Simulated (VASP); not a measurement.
# SbAs (R3m) in VASP: a series of runs

The runs below take SbAs through single point, with r2SCAN.

All numbers are computed with VASP 6.6.1; they aren't measurements. Logs are shortened: lines on timing, memory, paths and dates and some standing lists are left out, and cuts for length are marked.

## (1) The cell of the first run

It takes space group R3m (No. 160, trigonal). The conventional cell has a = 3.896 Å, b = 3.896 Å, c = 10.685 Å, α = 90.00°, β = 90.00°, γ = 120.00°. Sb (site symmetry 3m) has 6 As at 2.62 to 3.17 Å within 3.4 Å. Within 3.4 Å of As (site symmetry 3m) lie 6 Sb at 2.62 to 3.17 Å.

## (2) Single point, r2SCAN

Input file POSCAR:

```
SbAs
1.0
    1.9479173597      1.1246306174      3.5615527459
   -1.9479173597      1.1246306174      3.5615527459
    0.0000000000     -2.2492612251      3.5615527459
Sb As
1 1
Direct
    0.2290984100      0.2290984100      0.2290984100
    0.7708995900      0.7708995900      0.7708995900
```

Input file INCAR.step1:

```
SYSTEM = SbAs
ALGO = Normal ; EDIFF = 1E-4
ENCUT = 520 ; GGA = PE
ISMEAR = -1 ; LASPH = .TRUE.
LCHARG = .FALSE. ; LREAL = .FALSE.
LWAVE = .TRUE. ; NBANDS = 12
NELM = 80 ; PREC = Accurate
SIGMA = 0.1
```

Input file INCAR.step2:

```
SYSTEM = SbAs
ALGO = Normal ; EDIFF = 1E-6
ENCUT = 520 ; ISIF = 2
ISMEAR = -1 ; ISTART = 1
LASPH = .TRUE. ; LCHARG = .FALSE.
LMIXTAU = .TRUE. ; LREAL = .FALSE.
LWAVE = .FALSE. ; METAGGA = R2SCAN
NBANDS = 12 ; NELM = 80
PREC = Accurate ; SIGMA = 0.1
```

Input file KPOINTS:

```
k-points
0
G
  8 8 8
  0 0 0
```

Potentials or basis: VASP PAW PBE potentials, release 64 (Sb, As).

On the command line:

```bash
$ cat potpaw_PBE.64/Sb/POTCAR potpaw_PBE.64/As/POTCAR > POTCAR
$ cp INCAR.step1 INCAR
$ mpirun -np 1 vasp_std > vasp.out
$ cp INCAR.step2 INCAR
$ mpirun -np 1 vasp_std > vasp.out
```

OUTCAR:

```text
SYSTEM = SbAs
   EDIFF = 1E-6
   ENCUT = 520
   ISIF = 2
   ISMEAR = -1
   ISTART = 1
   LASPH = .TRUE.
   LREAL = .FALSE.
   METAGGA = R2SCAN
   NELM = 80
   PREC = Accurate

 ion  position               nearest neighbor table
   1  0.229  0.229  0.229-   2 2.62   2 2.62   2 2.62   2 3.17   2 3.17   2 3.17
   2  0.771  0.771  0.771-   1 2.62   1 2.62   1 2.62   1 3.17   1 3.17   1 3.17

  LATTYP: Found a trigonal (rhomboedric) cell.
 ALAT       =     4.2123430567
 COS(alpha) =     0.5723154256

  Lattice vectors:

 A1 = (   1.9479173597,   1.1246306174,   3.5615527459)
 A2 = (  -1.9479173597,   1.1246306174,   3.5615527459)
 A3 = (   0.0000000000,  -2.2492612251,   3.5615527459)

Analysis of symmetry for initial positions (statically):
=====================================================================
 Subroutine PRICEL returns:
 Original cell was already a primitive cell.

 Routine SETGRP: Setting up the symmetry group for a
 trigonal (rhombohedral) supercell.

 Subroutine GETGRP returns: Found  6 space group operations
 (whereof  6 operations were pure point group operations)
 out of a pool of 12 trial point group operations.

The static configuration has the point symmetry C_3v.

Analysis of symmetry for dynamics (positions and initial velocities):
=====================================================================
 Subroutine PRICEL returns:
 Original cell was already a primitive cell.

 Routine SETGRP: Setting up the symmetry group for a
 trigonal (rhombohedral) supercell.

 Subroutine GETGRP returns: Found  6 space group operations
 (whereof  6 operations were pure point group operations)
 out of a pool of 12 trial point group operations.

The dynamic configuration has the point symmetry C_3v.

 Subroutine INISYM returns: Found  6 space group operations
 (whereof  6 operations are pure point group operations),
 and found     1 'primitive' translations

----------------------------------------------------------------------------------------

                                     Primitive cell

  volume of cell :      46.8135

  direct lattice vectors                    reciprocal lattice vectors
     1.947917360  1.124630617  3.561552746     0.256684401  0.148196808  0.093592137
    -1.947917360  1.124630617  3.561552746    -0.256684401  0.148196808  0.093592137
     0.000000000 -2.249261225  3.561552746     0.000000000 -0.296393615  0.093592137

  length of vectors
     4.212343057  4.212343057  4.212343056     0.310819342  0.310819342  0.310819342

  position of ions in fractional coordinates (direct lattice)
     0.229098410  0.229098410  0.229098410
     0.770899590  0.770899590  0.770899590

  ion indices of the primitive-cell ions
   primitive index   ion index
                 1           1
                 2           2

----------------------------------------------------------------------------------------

 KPOINTS: k-points

Automatic generation of k-mesh.
 Grid dimensions read from file:
 generate k-points for:    8    8    8

 Generating k-lattice:

  Cartesian coordinates                     Fractional coordinates (reciprocal lattice)
     0.032085550  0.018524601  0.011699017     0.125000000  0.000000000 -0.000000000
    -0.032085550  0.018524601  0.011699017     0.000000000  0.125000000 -0.000000000
     0.000000000 -0.037049202  0.011699017     0.000000000  0.000000000  0.125000000

  Length of vectors
     0.038852418  0.038852418  0.038852418

  Shift w.r.t. Gamma in fractional coordinates (k-lattice)
     0.000000000  0.000000000  0.000000000

 Subroutine IBZKPT returns following result:
 ===========================================

 Found     65 irreducible k-points:

 Following reciprocal coordinates:
            Coordinates               Weight
  0.000000  0.000000  0.000000      1.000000
  0.125000  0.000000  0.000000      6.000000
  0.250000  0.000000  0.000000      6.000000
  0.375000  0.000000  0.000000      6.000000
  0.500000  0.000000  0.000000      3.000000
  0.125000  0.125000  0.000000      6.000000
[... 16 lines left out ...]
  0.250000  0.125000  0.125000      6.000000
  0.375000  0.125000  0.125000      6.000000
 [... further k-points ...]
   k-points           NKPTS =     65   k-points in BZ     NKDIM =     65   number of bands    NBANDS=     12
   number of dos      NEDOS =    301   number of ions     NIONS =      2
   total plane-waves  NPLWV =  32768
   dimension x,y,z NGX =    32 NGY =   32 NGZ =   32
   dimension x,y,z NGXF=    64 NGYF=   64 NGZF=   64
   ions per type =               1   1
   NGX,Y,Z   is equivalent  to a cutoff of  12.63, 12.63, 12.63 a.u.
   NGXF,Y,Z  is equivalent  to a cutoff of  25.26, 25.26, 25.26 a.u.
 SYSTEM =  SbAs
   PREC   = accura    normal or accurate (medium, high low for compatibility)
   ISTART =      1    job   : 0-new  1-cont  2-samecut
   ICHARG =      0    charge: 1-file 2-atom 10-const
   ISPIN  =      1    spin polarized calculation?
   LNONCOLLINEAR =      F non collinear calculations
   LSORBIT =      F    spin-orbit coupling
   LASPH  =      T    aspherical Exc in radial PAW
   ENCUT  =  520.0 eV  38.22 Ry    6.18 a.u.   7.83  7.83  7.83*2*pi/ulx,y,z
   NELM   =     80;   NELMIN=  2; NELMDL=  0     # of ELM steps
   EDIFF  = 0.1E-05   stopping-criterion for ELM
   LREAL  =      F    real-space projection
   EDIFFG = 0.1E-04   stopping-criterion for IOM
   NSW    =      0    number of steps for IOM
   IBRION =     -1    ionic relax: 0-MD 1-quasi-New 2-CG
   NFREE  =      0    steps in history (QN), initial steepest desc. (CG)
   ISIF   =      2    stress and relaxation
   ISYM   =      2    0-nonsym 1-usesym 2-fastsym
   POTIM  = 0.5000    time-step for ionic-motion
   TEBEG  =    0.0;   TEEND  =   0.0 temperature during run
   PSTRESS=    0.0 pullay stress
   NELECT =      10.0000    total number of electrons
   NUPDOWN=      -1.0000    fix difference up-down
   EMIN   =  10.00;   EMAX   =-10.00  energy-range for DOS
   EFERMI =   0.00;   METHOD = LEGACY
   ISMEAR =    -1;   SIGMA  =   0.10  broadening in eV -4-tet -1-fermi 0-gaus
   EFERMI_NEDOS =   21; number of points for ismear=-14 and -15
   IALGO  =     38    algorithm
   IMIX   =      4    mixing-type and parameters
     AMIX     =   0.40;   BMIX     =  1.00
     AMIX_MAG =   1.60;   BMIX_MAG =  1.00
  volume/ion in A,a.u.               =      23.41       157.96
  Fermi-wavevector in a.u.,A,eV,Ry     =   0.978628  1.849340 13.030484  0.957714
  Thomas-Fermi vector in A             =   2.109419
   LORBIT       =      0    0 simple, 1 ext, 2 COOP (PROOUT), +10 PAW based schemes
   METAGGA = R2SCAN    functional components
   LHFCALC =     F    Hartree Fock is set to
   AEXX    =    0.0000 exact exchange contribution
   IVDW    =     0    specifies the selected vdW correction
   LEPSILON=     F    determine dielectric tensor
   LRPA    =     F    only Hartree local field effects (RPA)
 non-spin polarized calculation
  energy-cutoff  :      520.00
  volume of cell :       46.81
 maximum number of plane-waves:      1286
   NGX = 15   NGY = 15   NGZ = 15

 number of electron      10.0000000 magnetization

 Free energy of the ion-electron system (eV)
  ---------------------------------------------------
  ext. energy  EPLUGINS =         0.00000000
  ---------------------------------------------------
  free energy    TOTEN  =       -40.23833670 eV

  energy without entropy =      -40.22933060  energy(sigma->0) =      -40.23383365

 E-fermi :   7.9605     XC(G=0): -10.6197

 val. band max:        7.9511495590   @ k =   0.3750   0.1250   0.1250
 cond. band min:       8.0795268035   @ k =  -0.3750   0.1250  -0.0000
 fundamental gap:      0.1283772445
 Fermi energy:         7.9604597038

 k-point     1 :       0.0000    0.0000    0.0000
  band No.  band energies     occupation
      1      -7.7032      2.00000
      2       2.8026      2.00000
      3       4.8125      2.00000
      4       5.3836      2.00000
      5       5.3836      2.00000
      6       9.7208      0.00000
      7      10.9018      0.00000
      8      10.9018      0.00000
      9      14.0467      0.00000
     10      14.0467      0.00000
     11      14.5180      0.00000
     12      15.6859      0.00000

 k-point     2 :       0.1250    0.0000    0.0000
  band No.  band energies     occupation
      1      -7.4884      2.00000
      2       1.7705      2.00000
      3       4.8590      2.00000
      4       5.2668      2.00000
      5       5.6960      2.00000
      6       9.8971      0.00000
      7      10.5062      0.00000
      8      10.5873      0.00000
      9      13.1292      0.00000
     10      13.8311      0.00000
     11      13.9671      0.00000
     12      17.0697      0.00000

 k-point     3 :       0.2500    0.0000    0.0000
  band No.  band energies     occupation
      1      -6.8548      2.00000
      2      -0.1557      2.00000
      3       4.7487      2.00000
      4       5.0257      2.00000
      5       6.3217      2.00000
      6       9.2288      0.00001
      7       9.6090      0.00000
      8       9.7591      0.00000
      9      13.4831      0.00000
     10      14.1476      0.00000
     11      14.9526      0.00000
     12      19.7052      0.00000
[... 286 lines left out ...]
 k-point    23 :       0.2500    0.1250    0.1250
  band No.  band energies     occupation
      1      -7.2403      2.00000
      2       0.6129      2.00000
      3       4.0648      2.00000
      4       5.6128      2.00000
      5       7.1827      1.99916
      6       9.2120      0.00001
      7       9.4868      0.00000
      8      11.0432      0.00000
      9      13.7316      0.00000
     10      14.0067      0.00000
     11      14.7990      0.00000
     12      16.8588      0.00000

 k-point    24 :       0.3750    0.1250    0.1250
  band No.  band energies     occupation
      1      -6.5241      2.00000
      2      -0.7988      2.00000
      3       3.1893      2.00000
      4       5.3179      2.00000
      5       7.9511      1.04652
      6       8.1219      0.33198
      7       9.0140      0.00005
      8      11.3454      0.00000
      9      13.7760      0.00000
     10      14.8930      0.00000
     11      15.7749      0.00000
     12      18.7614      0.00000

 [... further k-points ...]

------------------------ aborting loop because EDIFF is reached ----------------------------------------

  FORCE on cell =-STRESS in cart. coord.  units (eV):
  Direction    XX          YY          ZZ          XY          YZ          ZX
  --------------------------------------------------------------------------------------
  -------------------------------------------------------------------------------------
  Total        3.3708609      3.3708609      2.5706482     -0.0000000      0.0000000      0.0000000
  in kB      115.3666684    115.3666689     87.9796368     -0.0000000      0.0000001      0.0000000
  external PRESSURE =     106.2376580 kB  Pullay stress =       0.0000000 kB

 VOLUME and BASIS-vectors are now :
 -----------------------------------------------------------------------------
  energy-cutoff  :      520.00
  volume of cell :       46.81
      direct lattice vectors                 reciprocal lattice vectors
     1.947917360  1.124630617  3.561552746     0.256684401  0.148196808  0.093592137
    -1.947917360  1.124630617  3.561552746    -0.256684401  0.148196808  0.093592137
     0.000000000 -2.249261225  3.561552746     0.000000000 -0.296393615  0.093592137

 POSITION                                       TOTAL-FORCE (eV/Angst)
 -----------------------------------------------------------------------------------
      0.00000      0.00000      2.44784         0.000000      0.000000      0.956980
      0.00000      0.00000      8.23680         0.000000     -0.000000     -0.956980
 -----------------------------------------------------------------------------------
    total drift:                                0.000000      0.000000      0.000394

  FREE ENERGIE OF THE ION-ELECTRON SYSTEM (eV)
  ---------------------------------------------------
  free  energy   TOTEN  =       -40.2383366964 eV

  energy  without entropy=      -40.2293305959  energy(sigma->0) =      -40.23383365
```

Wall time 61 s (1 thread of Intel Xeon Platinum 8488C (Sapphire Rapids), shared host); peak memory 0.21 GiB.

Results:

```yaml
Free_energy: -40.2383 eV
Pressure: 10.6 GPa
Largest_force: 0.957 eV/Å
Band_gap_on_the_k_mesh: zero (bands 5 and 6 overlap by 0.65 eV)
```

Forces in eV/Å, atoms in the order of the input:
```
Sb   0.000  0.000  0.957
As   0.000  0.000 -0.957
```

Caveat: the cell stands under pressure; the PAW data sets were made with another functional, which shifts forces and pressure a little; spin-orbit coupling is left out, which moves the levels of the heavy elements.

## (3) Single point, r2SCAN

This run uses another cell than the first one, of 24.47 Å³/atom.

Input file POSCAR:

```
SbAs
1.0
    1.9769950400      1.1414186240      3.6147180878
   -1.9769950400      1.1414186240      3.6147180878
    0.0000000000     -2.2828372383      3.6147180878
Sb As
1 1
Direct
    0.2290984100      0.2290984100      0.2290984100
    0.7708995900      0.7708995900      0.7708995900
```

Input file INCAR.step1:

```
ALGO = Normal
EDIFF = 1E-4
ENCUT = 520
GGA = PE
ISMEAR = -1
LASPH = T
LCHARG = F
LREAL = F
LWAVE = T
NBANDS = 12
NELM = 60
PREC = Accurate
SIGMA = 0.1
```

Input file INCAR.step2:

```
ALGO = Normal
EDIFF = 1E-6
ENCUT = 520
ISIF = 2
ISMEAR = -1
ISTART = 1
LASPH = T
LCHARG = F
LMIXTAU = T
LREAL = F
LWAVE = F
METAGGA = R2SCAN
NBANDS = 12
NELM = 60
PREC = Accurate
SIGMA = 0.1
```

Input file KPOINTS:

```
k-points
0
Gamma
  8 8 8
```

Potentials or basis: VASP PAW PBE potentials, release 64 (Sb, As).

On the command line:

```bash
$ cat potpaw_PBE.64/Sb/POTCAR potpaw_PBE.64/As/POTCAR > POTCAR
$ cp INCAR.step1 INCAR
$ mpirun -np 1 vasp_std > vasp.out
$ cp INCAR.step2 INCAR
$ mpirun -np 1 vasp_std > vasp.out
```

Wall time 59 s (1 thread of Intel Xeon Platinum 8488C (Sapphire Rapids), shared host); peak memory 0.21 GiB.

The run converged. Its results:

| Item | Value |
| --- | --- |
| Free energy | -40.3492 eV |
| Pressure | 6.2 GPa |
| Largest force | 0.585 eV/Å |
| Band gap on the k mesh | zero (bands 5 and 6 overlap by 0.58 eV) |

Forces on the atoms (eV/Å):
```
Sb   0.000  0.000  0.585
As   0.000  0.000 -0.585
```

Stress tensor (GPa, compression positive):
```
6.80 0.00 0.00
0.00 6.80 0.00
0.00 0.00 5.13
```

Levels at points of the mesh, in eV from the Fermi level:
```csv
k point,band 3,band 4,band 5,band 6,band 7,band 8
"(0.00, 0.00, 0.00)",-2.96,-2.45,-2.45,1.77,2.88,2.88
"(0.50, 0.00, 0.00)",-3.04,-2.99,-0.59,-0.43,0.36,0.87
"(0.50, 0.50, 0.00)",-6.36,-4.70,-4.57,1.31,5.49,6.49
"(0.50, 0.50, 0.50)",-2.08,-2.08,-0.53,0.40,0.40,1.74
```

Caveat: the cell stands under pressure; the PAW data sets were made with another functional, which shifts forces and pressure a little; spin-orbit coupling is left out, which moves the levels of the heavy elements.

## (4) Single point, r2SCAN

This run uses another cell than the first one, of 25.53 Å³/atom.

Input file POSCAR:

```
SbAs
1.0
    2.0052416426      1.1577268077      3.6663638952
   -2.0052416426      1.1577268077      3.6663638952
    0.0000000000     -2.3154536055      3.6663638952
Sb As
1 1
Direct
    0.2290984100      0.2290984100      0.2290984100
    0.7708995900      0.7708995900      0.7708995900
```

Input file INCAR.step1:

```
SYSTEM = SbAs
ALGO = Normal
EDIFF = 1E-4
ENCUT = 520
GGA = PE
ISMEAR = -1
LASPH = .True.
LCHARG = .False.
LREAL = .False.
LWAVE = .True.
NBANDS = 12
NELM = 60
PREC = Accurate
SIGMA = 0.1
```

Input file INCAR.step2:

```
SYSTEM = SbAs
ALGO = Normal
EDIFF = 1E-6
ENCUT = 520
ISIF = 2
ISMEAR = -1
ISTART = 1
LASPH = .True.
LCHARG = .False.
LMIXTAU = .True.
LREAL = .False.
LWAVE = .False.
METAGGA = R2SCAN
NBANDS = 12
NELM = 60
PREC = Accurate
SIGMA = 0.1
```

Input file KPOINTS:

```
k-points
0
Gamma
  8 8 8
  0 0 0
```

On the command line:

```bash
$ cat potpaw_PBE.64/Sb/POTCAR potpaw_PBE.64/As/POTCAR > POTCAR
$ cp INCAR.step1 INCAR
$ mpirun -np 1 vasp_std > vasp.out
$ cp INCAR.step2 INCAR
$ mpirun -np 1 vasp_std > vasp.out
```

Wall time 60 s (1 thread of Intel Xeon Platinum 8488C (Sapphire Rapids), shared host); peak memory 0.21 GiB.

Results (log left out):

- Free energy: -40.4078 eV
- Pressure: 2.7 GPa
- Largest force: 0.264 eV/Å
- Band gap on the k mesh: zero (bands 5 and 6 overlap by 0.50 eV)

Forces in eV/Å, atoms in the order of the input:
```
Sb   0.000  0.000  0.264
As   0.000  0.000 -0.264
```

Stress tensor (GPa, compression positive):
```
2.98 0.00 0.00
0.00 2.98 0.00
0.00 0.00 2.20
```

Levels at points of the mesh, in eV from the Fermi level:
| k point | band 1 | band 2 | band 3 | band 4 | band 5 | band 6 | band 7 | band 8 | band 9 | band 10 |
| --- | --- | --- | --- | --- | --- | --- | --- | --- | --- | --- |
| (0.00, 0.00, 0.00) | -14.80 | -5.58 | -2.78 | -2.31 | -2.31 | 1.79 | 2.84 | 2.84 | 6.19 | 6.19 |
| (0.50, 0.00, 0.00) | -12.41 | -10.67 | -2.87 | -2.84 | -0.55 | -0.40 | 0.40 | 0.94 | 8.24 | 8.70 |
| (0.50, 0.50, 0.00) | -12.27 | -9.22 | -6.10 | -4.44 | -4.32 | 1.49 | 5.27 | 6.30 | 7.15 | 9.79 |
| (0.50, 0.50, 0.50) | -13.46 | -9.95 | -1.95 | -1.95 | -0.58 | 0.47 | 0.47 | 1.61 | 7.61 | 9.62 |

Caveat: semilocal functionals underestimate gaps, and a narrow one can read as zero; the PAW data sets were made with another functional, which shifts forces and pressure a little; spin-orbit coupling is left out, which moves the levels of the heavy elements.

(Part 1 of 2 ends here.)

The gap in the log of VASP goes by the Fermi energy; the results here count the filled bands.